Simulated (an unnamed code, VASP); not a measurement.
# Cross-check of BN between VASP and the unnamed code, part 2 of 2

Aim: how closely do two programs agree when they are given the same cell, functional and k mesh? The cell is taken from a series of runs on this material, whose earlier steps may have relaxed, scaled, displaced or heated it; both programs get it as it stands.

VASP 6.6.1 and the unnamed code.

So far: Starting point; the unnamed code: zone-centre phonons, LDA.

### Step 3. VASP: zone-centre phonons, LDA

Level of this step: LDA; plane waves and PAW (B, N) (VASP).

The same cell, functional (in two slightly different forms) and mesh now go to VASP, with its own data sets.

Lines of VASP's logs that name or quote its potential files are left out.

Contents of INCAR:

```
SYSTEM = BN
PREC = Accurate
ENCUT = 600
EDIFF = 1E-08
NELM = 120
ISMEAR = 0
SIGMA = 0.01
LREAL = .FALSE.
ALGO = Normal
GGA = PW92
NBANDS = 10
LORBIT = 11
LWAVE = .FALSE.
LCHARG = .FALSE.
ISIF = 2
IBRION = 8
LEPSILON = .TRUE.
LASPH = .TRUE.
GGA_COMPAT = .FALSE.
EFERMI = MIDGAP
KPAR = 2
```

Contents of POSCAR:

```
BN
1.0
    0.0000000000      1.7899253139      1.7899253139
    1.7899253139      0.0000000000      1.7899253139
    1.7899253139      1.7899253139      0.0000000000
B N
1 1
Direct
    0.0000000000      0.0000000000      0.0000000000
    0.2500000000      0.2500000000      0.2500000000
```

Contents of KPOINTS:

```
Automatic mesh
0
Gamma
12 12 12
0 0 0
```

PAW data sets: B and N (LDA family, release 64).

The run is started by

```console
$ mpirun -np 2 vasp_std
```

Numbers of over 12 decimals in the logs are rounded to 6 here.

The program printed:

```text
[banner, memory and clock lines left out]
running    2 mpi-ranks, on    1 nodes
 distrk:  each k-point on    1 cores,    2 groups
 distr:  one band on    1 cores,    1 groups

 POSCAR found type information on POSCAR B N
 POSCAR found :  2 types and       2 ions
|                                                                             |
|               ----> ADVICE to this user running VASP <----                  |
|                                                                             |
|     You enforced a specific xc type in the INCAR file but a different       |
|     [... a line on the potential file left out ...]
|     I HOPE YOU KNOW WHAT YOU ARE DOING!                                     |
|                                                                             |

 LDA part: xc-table for (Slater(with rela. corr.)+PW92), standard interpolation
 POSCAR, INCAR and KPOINTS ok, starting setup
 FFT: planning ... GRIDC
 FFT: planning ... GRID_SOFT
 FFT: planning ... GRID
 WAVECAR not read
 entering main loop
       N       E                     dE             d eps       ncg     rms          rms(c)
DAV:   1     0.108145491013E+02    0.10815E+02   -0.52870E+03  1472   0.873E+02
DAV:   2    -0.200735790514E+02   -0.30888E+02   -0.29903E+02  1730   0.169E+02
DAV:   3    -0.206272025578E+02   -0.55362E+00   -0.55233E+00  1708   0.196E+01
DAV:   4    -0.206278928337E+02   -0.69028E-03   -0.69026E-03  1576   0.824E-01
DAV:   5    -0.206278934591E+02   -0.62535E-06   -0.62534E-06  1618   0.252E-02    0.666E+00
DAV:   6    -0.195899348351E+02    0.10380E+01   -0.33483E+00  1468   0.114E+01    0.316E+00
DAV:   7    -0.194706274961E+02    0.11931E+00   -0.10023E-01  1602   0.274E+00    0.179E+00
DAV:   8    -0.194381090209E+02    0.32518E-01   -0.50331E-02  1606   0.161E+00    0.188E-01
DAV:   9    -0.194379591399E+02    0.14988E-03   -0.86770E-04  1574   0.281E-01    0.818E-02
DAV:  10    -0.194379435610E+02    0.15579E-04   -0.44107E-05  1620   0.672E-02    0.138E-02
DAV:  11    -0.194379440393E+02   -0.47829E-06   -0.17495E-06  1616   0.964E-03    0.614E-03
DAV:  12    -0.194379439707E+02    0.68571E-07   -0.49486E-07  1590   0.443E-03    0.217E-04
DAV:  13    -0.194379439713E+02   -0.58310E-09   -0.76474E-09   908   0.901E-04
   1 F= -.19437944E+02 E0= -.19437944E+02  d E =0.000000E+00
 Linear response reoptimize wavefunctions to high precision
DAV:   1    -0.194379439713E+02    0.51500E-10   -0.19725E-10  1000   0.172E-04
 Linear response G [H, r] |phi>, progress :
  Direction:   1
       N       E                     dE             d eps       ncg     rms
RMM:   1    -0.377585754808E+02   -0.37759E+02   -0.33526E+01  3309   0.505E+01
RMM:   2    -0.319543453129E+02    0.58042E+01    0.18949E-01  2302   0.881E+00
RMM:   3    -0.320625427142E+02   -0.10820E+00    0.74578E-02  2437   0.352E-01
RMM:   4    -0.320695260189E+02   -0.69833E-02    0.64409E-03  2539   0.200E-02
RMM:   5    -0.320695880590E+02   -0.62040E-04    0.58266E-03  2474   0.150E-03
RMM:   6    -0.320697565866E+02   -0.16853E-03    0.41278E-03  2112   0.282E-04
RMM:   7    -0.320697465712E+02    0.10015E-04    0.42277E-03  1765   0.203E-04
RMM:   8    -0.320697148219E+02    0.31749E-04    0.45469E-03  1802   0.202E-04
RMM:   9    -0.320697396791E+02   -0.24857E-04    0.43001E-03  1687   0.202E-04
RMM:  10    -0.320697714501E+02   -0.31771E-04    0.39768E-03  1501   0.202E-04
 Linear response G [H, r] |phi>, progress :
  Direction:   2
       N       E                     dE             d eps       ncg     rms
RMM:   1    -0.348263641160E+02   -0.34826E+02   -0.22391E+01  3321   0.480E+01
RMM:   2    -0.325136966154E+02    0.23127E+01    0.38710E-01  2293   0.746E+00
RMM:   3    -0.326092075025E+02   -0.95511E-01    0.69463E-02  2444   0.300E-01
RMM:   4    -0.326156402040E+02   -0.64327E-02    0.62509E-03  2589   0.172E-02
RMM:   5    -0.326156777261E+02   -0.37522E-04    0.58800E-03  2505   0.133E-03
RMM:   6    -0.326158585667E+02   -0.18084E-03    0.40912E-03  2128   0.264E-04
RMM:   7    -0.326158316302E+02    0.26937E-04    0.43622E-03  1821   0.195E-04
RMM:   8    -0.326157935565E+02    0.38074E-04    0.47387E-03  1853   0.195E-04
RMM:   9    -0.326158545621E+02   -0.61006E-04    0.41295E-03  1783   0.195E-04
RMM:  10    -0.326158596943E+02   -0.51322E-05    0.40781E-03  1587   0.195E-04
 Linear response G [H, r] |phi>, progress :
  Direction:   3
       N       E                     dE             d eps       ncg     rms
RMM:   1    -0.254965689436E+02   -0.25497E+02    0.72381E+01  3117   0.507E+01
RMM:   2    -0.237588586616E+02    0.17377E+01   -0.94103E-01  2273   0.844E+00
RMM:   3    -0.237565659019E+02    0.22928E-02   -0.31531E-03  2456   0.375E-01
RMM:   4    -0.237565193921E+02    0.46510E-04   -0.14308E-05  2549   0.239E-02
RMM:   5    -0.237565191209E+02    0.27126E-06   -0.98552E-09  2450   0.192E-03
RMM:   6    -0.237565191308E+02   -0.99411E-08    0.11979E-08  2088   0.305E-04
 Linear response to external field (no local field effect), progress :
  Direction:   1
       N       E                     dE             d eps       ncg     rms          rms(c)
RMM:   1    -0.138985706201E+00   -0.13899E+00   -0.42760E-01  3243   0.198E+00
RMM:   2    -0.139423607920E+00   -0.43790E-03   -0.30584E-04  2319   0.144E-01
RMM:   3    -0.139424275878E+00   -0.66796E-06   -0.40113E-07  2362   0.482E-03
[...]
RMM:   3    -0.749842146872E-01   -0.53197E-06   -0.27535E-07  2346   0.411E-03
RMM:   4    -0.749842152584E-01   -0.57123E-09   -0.11029E-09  2151   0.197E-04
 change of polarisation eV/A/(eV/A) component  3 :     0.031    -0.040     0.150
 dielectric tensor                  component  3 :     0.492    -0.628     3.366
 Linear response to external field, progress :
  Direction:   1
       N       E                     dE             d eps       ncg     rms          rms(c)
RMM:   1    -0.117326242519E+00   -0.11733E+00   -0.35004E-01 12586   0.183E+00
RMM:   2    -0.117711575263E+00   -0.38533E-03   -0.26724E-04  9034   0.135E-01    0.574E-01
RMM:   3    -0.115453847437E+00    0.22577E-02   -0.94490E-04  8871   0.238E-01    0.336E-01
RMM:   4    -0.119156994014E+00   -0.37031E-02   -0.13914E-03  9125   0.288E-01    0.369E-02
RMM:   5    -0.119616403188E+00   -0.45941E-03   -0.14845E-05  9286   0.311E-02    0.409E-03
RMM:   6    -0.119630480164E+00   -0.14077E-04   -0.32825E-08  9406   0.168E-03    0.217E-03
RMM:   7    -0.119639247301E+00   -0.87671E-05   -0.69406E-09  9380   0.826E-04    0.962E-05
RMM:   8    -0.119639463536E+00   -0.21624E-06   -0.35807E-11  5686   0.390E-05    0.249E-05
RMM:   9    -0.119639443898E+00    0.19638E-07    0.25802E-11  4908   0.433E-05    0.210E-06
 change of polarisation eV/A/(eV/A) component  1 :     0.226     0.041     0.026
 dielectric tensor                  component  1 :     4.561     0.643     0.408
 Linear response to external field, progress :
  Direction:   2
       N       E                     dE             d eps       ncg     rms          rms(c)
RMM:   1    -0.117326491812E+00   -0.11733E+00   -0.35004E-01 12586   0.183E+00
RMM:   2    -0.117711591294E+00   -0.38510E-03   -0.26449E-04  9035   0.135E-01    0.574E-01
RMM:   3    -0.115453844369E+00    0.22577E-02   -0.94405E-04  8871   0.238E-01    0.336E-01
RMM:   4    -0.119156905822E+00   -0.37031E-02   -0.13904E-03  9125   0.288E-01    0.369E-02
RMM:   5    -0.119616302734E+00   -0.45940E-03   -0.14845E-05  9287   0.311E-02    0.410E-03
RMM:   6    -0.119630388135E+00   -0.14085E-04   -0.34008E-08  9409   0.168E-03    0.217E-03
RMM:   7    -0.119639156477E+00   -0.87683E-05   -0.73323E-09  9395   0.825E-04    0.958E-05
RMM:   8    -0.119639362411E+00   -0.20593E-06   -0.38907E-10  5528   0.373E-05    0.259E-05
RMM:   9    -0.119639352664E+00    0.97464E-08   -0.28033E-10  5048   0.444E-05    0.234E-06
 change of polarisation eV/A/(eV/A) component  2 :     0.030     0.226     0.027
 dielectric tensor                  component  2 :     0.469     4.561     0.422
 Linear response to external field, progress :
  Direction:   3
       N       E                     dE             d eps       ncg     rms          rms(c)
RMM:   1    -0.117326490688E+00   -0.11733E+00   -0.35004E-01 12587   0.183E+00
RMM:   2    -0.117711572836E+00   -0.38508E-03   -0.26856E-04  9034   0.135E-01    0.574E-01
RMM:   3    -0.115453832028E+00    0.22577E-02   -0.94511E-04  8871   0.238E-01    0.336E-01
RMM:   4    -0.119156892708E+00   -0.37031E-02   -0.13917E-03  9125   0.289E-01    0.369E-02
RMM:   5    -0.119616295552E+00   -0.45940E-03   -0.14843E-05  9285   0.311E-02    0.409E-03
RMM:   6    -0.119630385005E+00   -0.14089E-04   -0.32984E-08  9406   0.168E-03    0.217E-03
RMM:   7    -0.119639153590E+00   -0.87686E-05   -0.69650E-09  9381   0.826E-04    0.958E-05
RMM:   8    -0.119639360274E+00   -0.20668E-06   -0.49816E-11  5572   0.380E-05    0.257E-05
RMM:   9    -0.119639348425E+00    0.11849E-07    0.33451E-11  5036   0.445E-05    0.230E-06
 change of polarisation eV/A/(eV/A) component  3 :     0.025     0.042     0.226
 dielectric tensor                  component  3 :     0.393     0.658     4.561
 Linear response DOF=           2
 Linear response progress:
  Degree of freedom:   1/  2
       N       E                     dE             d eps       ncg     rms          rms(c)
RMM:   1    -0.419953174930E-01   -0.41995E-01   -0.25362E-02 14146   0.136E+00
RMM:   2    -0.365523925116E-01    0.54429E-02   -0.16082E-03  8615   0.243E-01    0.149E-01
RMM:   3    -0.364390048942E-01    0.11339E-03   -0.33607E-04  8927   0.790E-02    0.834E-02
RMM:   4    -0.367302322996E-01   -0.29123E-03   -0.37370E-04  8956   0.898E-02    0.766E-03
RMM:   5    -0.367020101049E-01    0.28222E-04   -0.35715E-05  9199   0.730E-03    0.111E-03
RMM:   6    -0.366965508756E-01    0.54592E-05   -0.27190E-06  9193   0.525E-04    0.416E-04
RMM:   7    -0.366940197171E-01    0.25312E-05   -0.32739E-09  9324   0.392E-04    0.436E-05
RMM:   8    -0.366941268941E-01   -0.10718E-06   -0.30826E-07  9319   0.328E-05    0.106E-05
RMM:   9    -0.366940712626E-01    0.55631E-07   -0.28346E-07  9501   0.164E-05    0.847E-07
RMM:  10    -0.366940685501E-01    0.27125E-08   -0.25669E-07  6208   0.939E-06    0.367E-07
RMM:  11    -0.366940650331E-01    0.35170E-08   -0.22910E-07  5258   0.940E-06    0.196E-08
 first order change of Fermi-energy  -0.62049E+00
 force on displaced ion       1 direction 1 : -25.722   0.000   0.000
 Born effective charge ion    1 direction 1 :   1.874   0.000   0.000
 Linear response progress:
  Degree of freedom:   2/  2
       N       E                     dE             d eps       ncg     rms          rms(c)
RMM:   1    -0.230092436456E+00   -0.23009E+00    0.10411E-01 11336   0.333E+00
RMM:   2    -0.224139732932E+00    0.59527E-02   -0.18043E-03  8650   0.441E-01    0.232E-01
RMM:   3    -0.225141852617E+00   -0.10021E-02   -0.36389E-04  8352   0.162E-01    0.125E-01
RMM:   4    -0.227201401313E+00   -0.20595E-02   -0.35157E-04  8082   0.157E-01    0.233E-02
RMM:   5    -0.227264683098E+00   -0.63282E-04    0.72709E-07  9272   0.232E-02    0.875E-04
RMM:   6    -0.227273413642E+00   -0.87305E-05    0.14040E-06  9105   0.115E-03    0.403E-04
RMM:   7    -0.227271477044E+00    0.19366E-05    0.11258E-06  9376   0.381E-04    0.466E-05
RMM:   8    -0.227271296707E+00    0.18034E-06    0.96001E-07  9331   0.379E-05    0.194E-05
RMM:   9    -0.227271237960E+00    0.58747E-07    0.93300E-07  9601   0.336E-05    0.929E-07
RMM:  10    -0.227271236415E+00    0.15448E-08    0.94839E-07  7250   0.203E-05    0.373E-07
RMM:  11    -0.227271246491E+00   -0.10077E-07    0.85383E-07  6324   0.203E-05    0.190E-08
 first order change of Fermi-energy   0.62076E+00
 force on displaced ion       2 direction 1 : -25.714  -0.000  -0.000
 Born effective charge ion    2 direction 1 :  -1.873   0.000   0.000
 Born effective charges drift removed
 Linear response finished
```

OUTCAR, selected parts (step 3):

```text
ion  position               nearest neighbor table
   1  0.000  0.000  0.000-   2 1.55   2 1.55   2 1.55   2 1.55
   2  0.250  0.250  0.250-   1 1.55   1 1.55   1 1.55   1 1.55

  LATTYP: Found a face centered cubic cell.
 ALAT       =     3.5798506278

 Subroutine GETGRP returns: Found 24 space group operations
 (whereof 24 operations were pure point group operations)

The static configuration has the point symmetry T_d .

 Found     72 irreducible k-points:

   k-points           NKPTS =     72   k-points in BZ     NKDIM =     72   number of bands    NBANDS=     10

   dimension x,y,z NGX =    20 NGY =   20 NGZ =   20
   dimension x,y,z NGXF=    40 NGYF=   40 NGZF=   40

   ENCUT  =  600.0 eV  44.10 Ry    6.64 a.u.   5.06  5.06  5.06*2*pi/ulx,y,z

   NELECT =       8.0000    total number of electrons

 k-points in reciprocal lattice and weights: Automatic mesh
   0.00000000  0.00000000  0.00000000       0.001
   0.08333333  0.00000000  0.00000000       0.005
   0.16666667  0.00000000  0.00000000       0.005
   0.25000000  0.00000000  0.00000000       0.005
   0.33333333  0.00000000  0.00000000       0.005
   0.41666667  0.00000000  0.00000000       0.005
   0.50000000  0.00000000  0.00000000       0.002
   0.08333333  0.08333333  0.00000000       0.003
   0.16666667  0.08333333  0.00000000       0.014
[...]
-0.33333333  0.50000000  0.16666667       0.007
  -0.25000000  0.50000000  0.25000000       0.003

 average (electrostatic) potential at core
       1 -29.1698       2 -59.7732

  Total        0.0277971      0.0277971      0.0277971      0.0000000      0.0000000      0.0000000
  in kB        3.8830708      3.8830708      3.8830708      0.0000000      0.0000000      0.0000000
  external PRESSURE =       3.8830708 kB  Pullay stress =       0.0000000 kB

  energy-cutoff  :      600.00
  volume of cell :       11.47
      direct lattice vectors                 reciprocal lattice vectors
     0.000000000  1.789925314  1.789925314    -0.279341264  0.279341264  0.279341264
     1.789925314  0.000000000  1.789925314     0.279341264 -0.279341264  0.279341264
     1.789925314  1.789925314  0.000000000     0.279341264  0.279341264 -0.279341264

 POSITION                                       TOTAL-FORCE (eV/Angst)
 -----------------------------------------------------------------------------------
      0.00000      0.00000      0.00000         0.000000      0.000000      0.000000
      0.89496      0.89496      0.89496        -0.000000     -0.000000     -0.000000
 -----------------------------------------------------------------------------------
    total drift:                               -0.000000     -0.000000     -0.000000

 MACROSCOPIC STATIC DIELECTRIC TENSOR (including local field effects in DFT)
 ------------------------------------------------------
           4.560766    -0.000000    -0.000000
          -0.000000     4.560766     0.000000
          -0.000000     0.000000     4.560766
 ------------------------------------------------------

 PIEZOELECTRIC TENSOR (including local field effects)  for field in x, y, z        (C/m^2)
          XX          YY          ZZ          XY          YZ          ZX
  --------------------------------------------------------------------------------
  x     0.00000     0.00000    -0.00000     0.00000    -1.02907     0.00000
  y     0.00000    -0.00000     0.00000     0.00000     0.00000    -1.02907
  z    -0.00000     0.00000     0.00000    -1.02907     0.00000     0.00000

 BORN EFFECTIVE CHARGES (including local field effects) (in |e|, cummulative output)
 ---------------------------------------------------------------------------------
 ion    1
    1     1.87334     0.00000     0.00000
    2    -0.00000     1.87334    -0.00000
    3     0.00000     0.00000     1.87334
 ion    2
    1    -1.87334    -0.00000    -0.00000
    2     0.00000    -1.87334     0.00000
    3     0.00000     0.00000    -1.87334

 Eigenvectors and eigenvalues of the dynamical matrix
 ----------------------------------------------------

   1 f  =   32.098976 THz   201.683814 2PiTHz 1070.706585 cm-1   132.750638 meV
             X         Y         Z           dx          dy          dz
      0.000000  0.000000  0.000000     0.751236    0.000000    0.000000
      0.894963  0.894963  0.894963    -0.660034    0.000000    0.000000

   2 f  =   32.098976 THz   201.683814 2PiTHz 1070.706585 cm-1   132.750638 meV
             X         Y         Z           dx          dy          dz
      0.000000  0.000000  0.000000    -0.000000    0.751236   -0.000000
      0.894963  0.894963  0.894963    -0.000000   -0.660034    0.000000

   3 f  =   32.098976 THz   201.683814 2PiTHz 1070.706585 cm-1   132.750638 meV
             X         Y         Z           dx          dy          dz
      0.000000  0.000000  0.000000     0.000000    0.000000    0.751236
      0.894963  0.894963  0.894963     0.000000   -0.000000   -0.660034

   4 f/i=    0.002314 THz     0.014537 2PiTHz    0.077174 cm-1     0.009568 meV
             X         Y         Z           dx          dy          dz
      0.000000  0.000000  0.000000     0.570950    0.286152    0.166667
      0.894963  0.894963  0.894963     0.649842    0.325692    0.189697

   5 f/i=    0.002314 THz     0.014537 2PiTHz    0.077174 cm-1     0.009568 meV
             X         Y         Z           dx          dy          dz
      0.000000  0.000000  0.000000     0.235956   -0.584619    0.195423
      0.894963  0.894963  0.894963     0.268560   -0.665400    0.222426

   6 f/i=    0.002314 THz     0.014537 2PiTHz    0.077174 cm-1     0.009568 meV
             X         Y         Z           dx          dy          dz
      0.000000  0.000000  0.000000     0.232348   -0.109465   -0.608011
      0.894963  0.894963  0.894963     0.264453   -0.124591   -0.692023

 MACROSCOPIC STATIC DIELECTRIC TENSOR IONIC CONTRIBUTION
 ------------------------------------------------------
           2.152932    -0.000000     0.000000
          -0.000000     2.152932    -0.000000
           0.000000    -0.000000     2.152932
 ------------------------------------------------------

 ELASTIC MODULI CONTR FROM IONIC RELAXATION (kBar)
 Direction    XX          YY          ZZ          XY          YZ          ZX
 --------------------------------------------------------------------------------
 XX          -0.0000     -0.0000     -0.0000      0.0000      0.0000      0.0000
 YY          -0.0000     -0.0000     -0.0000      0.0000      0.0000      0.0000
 ZZ          -0.0000     -0.0000     -0.0000      0.0000      0.0000      0.0000
 XY           0.0000      0.0000      0.0000    -40.6225      0.0000      0.0000
 YZ           0.0000      0.0000      0.0000      0.0000    -40.6225      0.0000
 ZX           0.0000      0.0000      0.0000      0.0000      0.0000    -40.6225
 --------------------------------------------------------------------------------

 PIEZOELECTRIC TENSOR IONIC CONTR  for field in x, y, z        (C/m^2)
          XX          YY          ZZ          XY          YZ          ZX
  --------------------------------------------------------------------------------
  x    -0.00000    -0.00000    -0.00000     0.00000     0.27827     0.00000
  y    -0.00000     0.00000    -0.00000    -0.00000    -0.00000     0.27827
  z    -0.00000    -0.00000     0.00000     0.27827     0.00000     0.00000
```

### Step 4. Differences

Known differences besides the potentials themselves: fixed occupations in the unnamed code, narrow Gaussian smearing in VASP; VASP's response is taken on the typed mesh, the unnamed code refines its own for the field response alone; the cutoff is 420 eV in the unnamed code and 600 eV in VASP; VASP's log shows a relativistic correction to its local exchange, the unnamed code's none. Total energies have different zeros and are not compared.

The two programs side by side:

```csv
quantity,unnamed code,VASP,difference
ε∞ xx,4.57,4.56,+0.12 %
ε∞ yy,4.57,4.56,+0.12 %
ε∞ zz,4.57,4.56,+0.12 %
Born charge of B1 (mean of the diagonal) (e),1.88,1.87,0.00
Born charge of N2 (mean of the diagonal) (e),-1.88,-1.87,0.00
optical mode 1 to 3 (cm⁻¹),1066.7,1070.7,-0.37 %
```

Modes are paired by rising frequency, not by their patterns, so a pair may set unlike modes beside each other; they are those without the splitting of longitudinal modes.

### Step 5. Summary of results

| Property | Result |
| --- | --- |
| r.m.s. difference of the optical zone-centre modes, each program's sorted by frequency (zone-centre phonons, LDA) | 4.0 cm⁻¹ |

**Reading.** The r.m.s. difference of the optical zone-centre modes, each program's sorted by frequency is 4.0 cm⁻¹ (zone-centre phonons, LDA). Such differences can come from data sets, numerical settings and the points named under the comparisons, not from the functional's error against experiment.

[Lines on the potential files, build, host, timing and source positions are cut from VASP's logs without a mark.]

[Logs are printed without paths, hosts, clocks, repeated set-up lines and the standing remarks that a program may print on its own settings, such as how far it seeks lower states.]

[Hosts, paths, dates, database ids (printed as entryN), source tags and the programs' standing remarks are cut or masked in the printed files.]

[VASP runs that did not converge can be left out without a line of their own.]
